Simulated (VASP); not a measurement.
# Li3Pb (Fm-3m) in VASP: relaxation of the atoms with r2SCAN

Aim: the relaxation of the atoms of Li3Pb with r2SCAN.

Program: VASP 6.6.1. These are calculated values, not measurements. Logs are shortened: lines on timing, memory, paths and dates and some standing lists are left out, and cuts for length are marked.

### 1 The cell of the first run

The structure is cubic, space group Fm-3m (No. 225). The conventional cell has a = 6.796 Å, b = 6.796 Å, c = 6.796 Å, α = 90.00°, β = 90.00°, γ = 90.00°. Li (site symmetry m-3m) has 8 Li at 2.94 Å and 6 Pb at 3.40 Å within 3.9 Å. Within 3.9 Å of Li (site symmetry -43m) lie 10 Li at 2.94 to 3.40 Å and 4 Pb at 2.94 Å. Pb (site symmetry m-3m) has 14 Li at 2.94 to 3.40 Å within 3.9 Å.

### 2 Relaxation of the atoms, r2SCAN

POSCAR reads:

```
Li3Pb
1.0
    0.0000000000      3.3979946600      3.3979946600
    3.3979946600      0.0000000000      3.3979946600
    3.3979946600      3.3979946600      0.0000000000
Li Pb
3 1
Direct
    0.5000000000      0.5000000000      0.5000000000
    0.2500000000      0.2500000000      0.2500000000
    0.7500000000      0.7500000000      0.7500000000
    0.0000000000      0.0000000000      0.0000000000
```

INCAR.step1 reads:

```
SYSTEM = Li3Pb
PREC = Accurate ; ENCUT = 520
ISMEAR = -1 ; SIGMA = 0.1
LREAL = .False. ; LASPH = .True.
NELM = 60 ; GGA = PE
ALGO = Normal ; EDIFF = 1E-4
LWAVE = .True. ; LCHARG = .False.
```

INCAR.step2 reads:

```
SYSTEM = Li3Pb
PREC = Accurate ; ENCUT = 520
EDIFF = 1E-6 ; ISMEAR = -1
SIGMA = 0.1 ; LREAL = .False.
LASPH = .True. ; NELM = 60
ALGO = Normal ; ISIF = 2
LWAVE = .False. ; LCHARG = .False.
METAGGA = R2SCAN ; LMIXTAU = .True.
IBRION = 2 ; NSW = 50
EDIFFG = -0.01 ; ISTART = 1
```

KPOINTS reads:

```
regular mesh
0
Gamma
  9 9 9
  0 0 0
```

Potentials or basis: VASP PAW PBE potentials, release 64 (Li_sv, Pb_d).

Started as:

```sh
$ cat potpaw_PBE.64/Li_sv/POTCAR potpaw_PBE.64/Pb_d/POTCAR > POTCAR
$ cp INCAR.step1 INCAR
$ mpirun -np 1 vasp_std > vasp.out
$ cp INCAR.step2 INCAR
$ mpirun -np 1 vasp_std > vasp.out
```

OUTCAR:

```text
SYSTEM = Li3Pb
   PREC = Accurate
   ENCUT = 520
   EDIFF = 1E-6
   ISMEAR = -1
   LREAL = .False.
   LASPH = .True.
   NELM = 60
   ISIF = 2
   METAGGA = R2SCAN
   IBRION = 2
   NSW = 50
   EDIFFG = -0.01
   ISTART = 1

 ion  position               nearest neighbor table
   1  0.500  0.500  0.500-
   2  0.250  0.250  0.250-   4 2.94   4 2.94   4 2.94   4 2.94
   3  0.750  0.750  0.750-   4 2.94   4 2.94   4 2.94   4 2.94
   4  0.000  0.000  0.000-   3 2.94   3 2.94   3 2.94   2 2.94   3 2.94   2 2.94   2 2.94   2 2.94

  LATTYP: Found a face centered cubic cell.
 ALAT       =     6.7959893200

  Lattice vectors:

 A1 = (   0.0000000000,   3.3979946600,   3.3979946600)
 A2 = (   3.3979946600,   0.0000000000,   3.3979946600)
 A3 = (   3.3979946600,   3.3979946600,   0.0000000000)

Analysis of symmetry for initial positions (statically):
=====================================================================
 Subroutine PRICEL returns:
 Original cell was already a primitive cell.

 Routine SETGRP: Setting up the symmetry group for a
 face centered cubic supercell.

 Subroutine GETGRP returns: Found 48 space group operations
 (whereof 48 operations were pure point group operations)
 out of a pool of 48 trial point group operations.

The static configuration has the point symmetry O_h .

Analysis of symmetry for dynamics (positions and initial velocities):
=====================================================================
 Subroutine PRICEL returns:
 Original cell was already a primitive cell.

 Routine SETGRP: Setting up the symmetry group for a
 face centered cubic supercell.

 Subroutine GETGRP returns: Found 48 space group operations
 (whereof 48 operations were pure point group operations)
 out of a pool of 48 trial point group operations.

The dynamic configuration has the point symmetry O_h .

 Subroutine INISYM returns: Found 48 space group operations
 (whereof 48 operations are pure point group operations),
 and found     1 'primitive' translations

----------------------------------------------------------------------------------------

                                     Primitive cell

  volume of cell :      78.4690

  direct lattice vectors                    reciprocal lattice vectors
     0.000000000  3.397994660  3.397994660    -0.147145611  0.147145611  0.147145611
     3.397994660  0.000000000  3.397994660     0.147145611 -0.147145611  0.147145611
     3.397994660  3.397994660  0.000000000     0.147145611  0.147145611 -0.147145611

  length of vectors
     4.805490133  4.805490133  4.805490133     0.254863674  0.254863674  0.254863674

  position of ions in fractional coordinates (direct lattice)
     0.500000000  0.500000000  0.500000000
     0.250000000  0.250000000  0.250000000
     0.750000000  0.750000000  0.750000000
     0.000000000  0.000000000  0.000000000

  ion indices of the primitive-cell ions
   primitive index   ion index
                 1           1
                 2           2
                 3           3
                 4           4

----------------------------------------------------------------------------------------

 KPOINTS: regular mesh

Automatic generation of k-mesh.
 Grid dimensions read from file:
 generate k-points for:    9    9    9

 Generating k-lattice:

  Cartesian coordinates                     Fractional coordinates (reciprocal lattice)
    -0.016349512  0.016349512  0.016349512     0.111111111  0.000000000  0.000000000
     0.016349512 -0.016349512  0.016349512     0.000000000  0.111111111  0.000000000
     0.016349512  0.016349512 -0.016349512     0.000000000  0.000000000  0.111111111

  Length of vectors
     0.028318186  0.028318186  0.028318186

  Shift w.r.t. Gamma in fractional coordinates (k-lattice)
     0.000000000  0.000000000  0.000000000

 Subroutine IBZKPT returns following result:
 ===========================================

 Found     35 irreducible k-points:

 Following reciprocal coordinates:
            Coordinates               Weight
  0.000000  0.000000  0.000000      1.000000
  0.111111  0.000000  0.000000      8.000000
  0.222222  0.000000  0.000000      8.000000
  0.333333  0.000000  0.000000      8.000000
  0.444444  0.000000  0.000000      8.000000
  0.111111  0.111111  0.000000      6.000000
[... 16 lines left out ...]
 -0.333333  0.333333  0.000000     12.000000
  0.444444  0.444444  0.000000      6.000000
 [... further k-points ...]
   k-points           NKPTS =     35   k-points in BZ     NKDIM =     35   number of bands    NBANDS=     15
   number of dos      NEDOS =    301   number of ions     NIONS =      4
   total plane-waves  NPLWV =  46656
   dimension x,y,z NGX =    36 NGY =   36 NGZ =   36
   dimension x,y,z NGXF=    72 NGYF=   72 NGZF=   72
   ions per type =               3   1
   NGX,Y,Z   is equivalent  to a cutoff of  12.45, 12.45, 12.45 a.u.
   NGXF,Y,Z  is equivalent  to a cutoff of  24.91, 24.91, 24.91 a.u.
 SYSTEM =  Li3Pb
   PREC   = accura    normal or accurate (medium, high low for compatibility)
   ISTART =      1    job   : 0-new  1-cont  2-samecut
   ICHARG =      0    charge: 1-file 2-atom 10-const
   ISPIN  =      1    spin polarized calculation?
   LNONCOLLINEAR =      F non collinear calculations
   LSORBIT =      F    spin-orbit coupling
   LASPH  =      T    aspherical Exc in radial PAW
   ENCUT  =  520.0 eV  38.22 Ry    6.18 a.u.   8.94  8.94  8.94*2*pi/ulx,y,z
   NELM   =     60;   NELMIN=  2; NELMDL=  0     # of ELM steps
   EDIFF  = 0.1E-05   stopping-criterion for ELM
   LREAL  =      F    real-space projection
   EDIFFG = -.1E-01   stopping-criterion for IOM
   NSW    =     50    number of steps for IOM
   IBRION =      2    ionic relax: 0-MD 1-quasi-New 2-CG
   NFREE  =      1    steps in history (QN), initial steepest desc. (CG)
   ISIF   =      2    stress and relaxation
   ISYM   =      2    0-nonsym 1-usesym 2-fastsym
   POTIM  = 0.5000    time-step for ionic-motion
   TEBEG  =    0.0;   TEEND  =   0.0 temperature during run
   PSTRESS=    0.0 pullay stress
   NELECT =      23.0000    total number of electrons
   NUPDOWN=      -1.0000    fix difference up-down
   EMIN   =  10.00;   EMAX   =-10.00  energy-range for DOS
   EFERMI =   0.00;   METHOD = LEGACY
   ISMEAR =    -1;   SIGMA  =   0.10  broadening in eV -4-tet -1-fermi 0-gaus
   EFERMI_NEDOS =   21; number of points for ismear=-14 and -15
   IALGO  =     38    algorithm
   IMIX   =      4    mixing-type and parameters
     AMIX     =   0.40;   BMIX     =  1.00
     AMIX_MAG =   1.60;   BMIX_MAG =  1.00
  volume/ion in A,a.u.               =      19.62       132.38
  Fermi-wavevector in a.u.,A,eV,Ry     =   1.087472  2.055024 16.090187  1.182595
  Thomas-Fermi vector in A             =   2.223632
   LORBIT       =      0    0 simple, 1 ext, 2 COOP (PROOUT), +10 PAW based schemes
   METAGGA = R2SCAN    functional components
   LHFCALC =     F    Hartree Fock is set to
   AEXX    =    0.0000 exact exchange contribution
   IVDW    =     0    specifies the selected vdW correction
   LEPSILON=     F    determine dielectric tensor
   LRPA    =     F    only Hartree local field effects (RPA)
 conjugate gradient relaxation of ions
 non-spin polarized calculation
  energy-cutoff  :      520.00
  volume of cell :       78.47
 maximum number of plane-waves:      2144
   NGX = 17   NGY = 17   NGZ = 17

 number of electron      23.0000003 magnetization

 Free energy of the ion-electron system (eV)
  ---------------------------------------------------
  ext. energy  EPLUGINS =         0.00000000
  ---------------------------------------------------
  free energy    TOTEN  =       -65.03647333 eV

  energy without entropy =      -64.99130265  energy(sigma->0) =      -65.01388799

 E-fermi :   3.2358     XC(G=0):  -9.1799

 val. band max:        3.2292239585   @ k =   0.4444   0.1111   0.0000
 cond. band min:       3.2441104805   @ k =   0.3333   0.1111   0.0000
 fundamental gap:      0.0148865220
 Fermi energy:         3.2358442121

 k-point     1 :       0.0000    0.0000    0.0000
  band No.  band energies     occupation
      1     -45.1171      2.00000
      2     -44.5223      2.00000
      3     -44.5166      2.00000
      4     -13.4991      2.00000
      5     -13.4991      2.00000
      6     -13.4991      2.00000
      7     -13.4613      2.00000
      8     -13.4613      2.00000
      9      -5.9174      2.00000
     10       4.4757      0.00001
     11       4.4757      0.00001
     12       4.4758      0.00001
     13       5.7896      0.00000
     14       7.0047      0.00000
     15       7.0052      0.00000

 k-point     2 :       0.1111    0.0000    0.0000
  band No.  band energies     occupation
      1     -45.1172      2.00000
      2     -44.5222      2.00000
      3     -44.5168      2.00000
      4     -13.4979      2.00000
      5     -13.4977      2.00000
      6     -13.4977      2.00000
      7     -13.4614      2.00000
      8     -13.4614      2.00000
      9      -5.8502      2.00000
     10       3.3403      0.52041
     11       4.3211      0.00004
     12       4.3212      0.00004
     13       6.1572      0.00000
     14       7.2756      0.00000
     15       7.2760      0.00000
[... 365 lines left out ...]
      3     -44.5196      2.00000
      4     -13.4921      2.00000
      5     -13.4819      2.00000
      6     -13.4807      2.00000
      7     -13.4644      2.00000
      8     -13.4584      2.00000
      9      -5.0029      2.00000
     10       0.7636      2.00000
     11       1.0937      2.00000
     12       2.6423      1.99473
     13       5.6202      0.00000
     14       8.8268      0.00000
     15       8.8885      0.00000

 k-point    24 :       0.4444    0.4444    0.0000
  band No.  band energies     occupation
      1     -45.1169      2.00000
      2     -44.5207      2.00000
      3     -44.5185      2.00000
      4     -13.4997      2.00000
      5     -13.4758      2.00000
      6     -13.4758      2.00000
      7     -13.4718      2.00000
      8     -13.4522      2.00000
      9      -4.9726      2.00000
     10       0.6383      2.00000
     11       1.9349      2.00000
     12       1.9350      2.00000
     13       4.5664      0.00000
     14       7.0087      0.00000
     15      11.0779      0.00000

 [... further k-points ...]

------------------------ aborting loop because EDIFF is reached ----------------------------------------

  FORCE on cell =-STRESS in cart. coord.  units (eV):
  Direction    XX          YY          ZZ          XY          YZ          ZX
  --------------------------------------------------------------------------------------
  -------------------------------------------------------------------------------------
  Total       -0.7730524     -0.7730524     -0.7730524      0.0000000      0.0000000     -0.0000000
  in kB      -15.7841599    -15.7841599    -15.7841599      0.0000000      0.0000000     -0.0000000
  external PRESSURE =     -15.7841599 kB  Pullay stress =       0.0000000 kB

 VOLUME and BASIS-vectors are now :
 -----------------------------------------------------------------------------
  energy-cutoff  :      520.00
  volume of cell :       78.47
      direct lattice vectors                 reciprocal lattice vectors
     0.000000000  3.397994660  3.397994660    -0.147145611  0.147145611  0.147145611
     3.397994660  0.000000000  3.397994660     0.147145611 -0.147145611  0.147145611
     3.397994660  3.397994660  0.000000000     0.147145611  0.147145611 -0.147145611

 POSITION                                       TOTAL-FORCE (eV/Angst)
 -----------------------------------------------------------------------------------
      3.39799      3.39799      3.39799        -0.000000     -0.000000      0.000000
      1.69900      1.69900      1.69900         0.000000      0.000000     -0.000000
      5.09699      5.09699      5.09699        -0.000000     -0.000000      0.000000
      0.00000      0.00000      0.00000        -0.000000     -0.000000      0.000000
 -----------------------------------------------------------------------------------
    total drift:                               -0.000000      0.000000      0.000000

  FREE ENERGIE OF THE ION-ELECTRON SYSTEM (eV)
  ---------------------------------------------------
  free  energy   TOTEN  =       -65.0364733319 eV

  energy  without entropy=      -64.9913026535  energy(sigma->0) =      -65.01388799

 reached required accuracy - stopping structural energy minimisation
```

Run time: 2.8 min. Hardware: 1 thread of Intel Xeon 8481C, shared host; peak memory 0.24 GiB.

What came out:

```yaml
Free_energy: -65.0365 eV
Band_gap_on_the_k_mesh: zero (an odd number of electrons rules out a gap without spin polarisation)
```

Final structure:
```cif
data_structure
_symmetry_space_group_name_H-M 'P 1'
_symmetry_Int_Tables_number 1
_cell_length_a 4.8055
_cell_length_b 4.8055
_cell_length_c 4.8055
_cell_angle_alpha 60.000
_cell_angle_beta 60.000
_cell_angle_gamma 60.000
_cell_volume 78.47
loop_
_atom_site_label
_atom_site_type_symbol
_atom_site_fract_x
_atom_site_fract_y
_atom_site_fract_z
_atom_site_occupancy
Li1 Li 0.50000 0.50000 0.50000 1
Li2 Li 0.25000 0.25000 0.25000 1
Li3 Li 0.75000 0.75000 0.75000 1
Pb1 Pb 0.00000 0.00000 0.00000 1
```

Levels at points of the mesh, in eV from the Fermi level:
```csv
k point,band 9,band 10,band 11,band 12,band 13,band 14,band 15
"(0.00, 0.00, 0.00)",-9.15,1.24,1.24,1.24,2.55,3.77,3.77
```

Caveat: the cutoff is under 1.25 times the usual one of these potentials, so pressure, stress and relaxed cells hold a basis-set (Pulay) error; the relaxation stopped at its first step, so nothing moved; the PAW data sets were made with another functional, which shifts forces and pressure a little; spin-orbit coupling is left out, which moves the levels of the heavy elements.
